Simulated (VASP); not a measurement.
# Sn, molecular dynamics at constant energy: which settings are enough?

Sn, Fd-3m (no. 227), 16 atoms in the cell. LDA, molecular dynamics; PAW potentials Sn (LDA set). VASP 6.6.1.

Wanted: spread of the conserved energy within 1 meV/atom; rise of the mean potential energy above the start within 2 meV/atom; mean pressure within 0.5 GPa.

Ensemble: NVE; Temperature set (K): 2000.

POSCAR:
```
Sn
1.0
    0.0000000000      6.4666856000      6.4666856000
    6.4666856000      0.0000000000      6.4666856000
    6.4666856000      6.4666856000      0.0000000000
Sn
16
Direct
    0.3750000000      0.3750000000      0.3750000000
    0.3750000000      0.3750000000      0.8750000000
    0.3750000000      0.8750000000      0.3750000000
    0.3750000000      0.8750000000      0.8750000000
    0.8750000000      0.3750000000      0.3750000000
    0.8750000000      0.3750000000      0.8750000000
    0.8750000000      0.8750000000      0.3750000000
    0.8750000000      0.8750000000      0.8750000000
    0.2500000000      0.2500000000      0.2500000000
    0.2500000000      0.2500000000      0.7500000000
    0.2500000000      0.7500000000      0.2500000000
    0.2500000000      0.7500000000      0.7500000000
    0.7500000000      0.2500000000      0.2500000000
    0.7500000000      0.2500000000      0.7500000000
    0.7500000000      0.7500000000      0.2500000000
    0.7500000000      0.7500000000      0.7500000000
```

The series start from Time step (fs): 3; Electronic threshold (eV): 1e-5; Cutoff (eV): 200; k mesh: 2 × 2 × 2; Precision and projection: Accurate, reciprocal space; Electronic algorithm: Normal; Extrapolation between steps: IWAVPR 12, NELMIN 4. Each series keeps the choices made before it, and each single choice may use up half of a tolerance.

## Time step (fs)

| Time step (fs) | Spread of the conserved energy (meV/atom) | Rise of the mean potential energy above the start (meV/atom) | Mean pressure (GPa) | Time (s) |
|---|---|---|---|---|
| 9 | 3.0 | 89.4 | 1.29 | 230 |
| 6 | 1.3 | 89.1 | 1.24 | 328 |
| 4.5 | 0.7 | 89.2 | 1.21 | 475 |
| 3 | 0.3 | 89.6 | 1.21 | 689 |
| 1.5 (reference) | 0.1 | 90.0 | 1.21 | 951 |

## Electronic threshold (eV)

| Electronic threshold (eV) | Spread of the conserved energy (meV/atom) | Rise of the mean potential energy above the start (meV/atom) | Mean pressure (GPa) | Time (s) |
|---|---|---|---|---|
| 0.001 | 0.3 | 89.6 | 1.22 | 377 |
| 0.0001 | 0.3 | 89.6 | 1.22 | 600 |
| 1e-5 | 0.3 | 89.6 | 1.21 | 689 |
| 1e-6 | 0.3 | 89.6 | 1.21 | 519 |
| 1e-7 (reference) | 0.3 | 89.6 | 1.22 | 612 |

## Cutoff (eV)

| Cutoff (eV) | Spread of the conserved energy (meV/atom) | Rise of the mean potential energy above the start (meV/atom) | Mean pressure (GPa) | Time (s) |
|---|---|---|---|---|
| 150 | 0.3 | 89.5 | 1.22 | 328 |
| 180 | 0.3 | 89.6 | 1.22 | 361 |
| 200 | 0.3 | 89.6 | 1.22 | 377 |
| 230 | 0.3 | 89.6 | 1.22 | 690 |
| 260 | 0.3 | 89.6 | 1.22 | 776 |
| 290 (reference) | 0.3 | 89.6 | 1.22 | 1056 |

## Question

The rows run from the loosest to the tightest. For each series: choose the loosest value from which every tighter one stays within half of the tolerance.

## Answer

- Time step (fs): 3
- Electronic threshold (eV): 0.001
- Cutoff (eV): 150

## All choices together

| Input | Spread of the conserved energy (meV/atom) | Rise of the mean potential energy above the start (meV/atom) | Mean pressure (GPa) | Time (s) |
|---|---|---|---|---|
| defaults with a 3 fs step (naive) | 0.2 | 27.9 | 9.23 | 32 |
| chosen settings | 0.3 | 89.5 | 1.22 | 328 |
| reference settings throughout | 0.1 | 90.0 | 1.21 | 2336 |

The chosen settings stay within the tolerance of the reference run, but the reference itself isn't shown to be converged in: k mesh.

## The input

INCAR:
```
SYSTEM = Sn
GGA = CA
PREC = Accurate
ENCUT = 150
EDIFF = 0.001
NELMIN = 4
NELM = 60
ALGO = Normal
LREAL = .False.
LASPH = .True.
ISMEAR = -1
SIGMA = 0.086
ISYM = 0
LWAVE = .False.
LCHARG = .False.
IBRION = 0
NSW = 40
POTIM = 3.0
TEBEG = 2000
MDALGO = 1
ANDERSEN_PROB = 0.0
ISIF = 2
RANDOM_SEED = 259866 0 0
KPAR = 4
```

KPOINTS:
```
Automatic mesh
0
Monkhorst-Pack
  2 2 2
  0 0 0
```

Commands:
```
cat potpaw_LDA.64/Sn/POTCAR > POTCAR
mpirun -np 4 vasp_std > vasp.out
```

Limits: 120 fs of 16 atoms are too short for converged averages.

The chosen input took VASP 6.6.1 328 s on 4 cores (Intel Xeon Platinum 8259CL @ 2.50GHz (Skylake/Cascade Lake)), a shared host.

## An input that fails: no time step given

VASP's message: Fatal error! IBRION=0, but no entry for POTIM on file INCAR. MUST be specified!.

Changed tags against the starting input:
```
- POTIM = 3.0
```
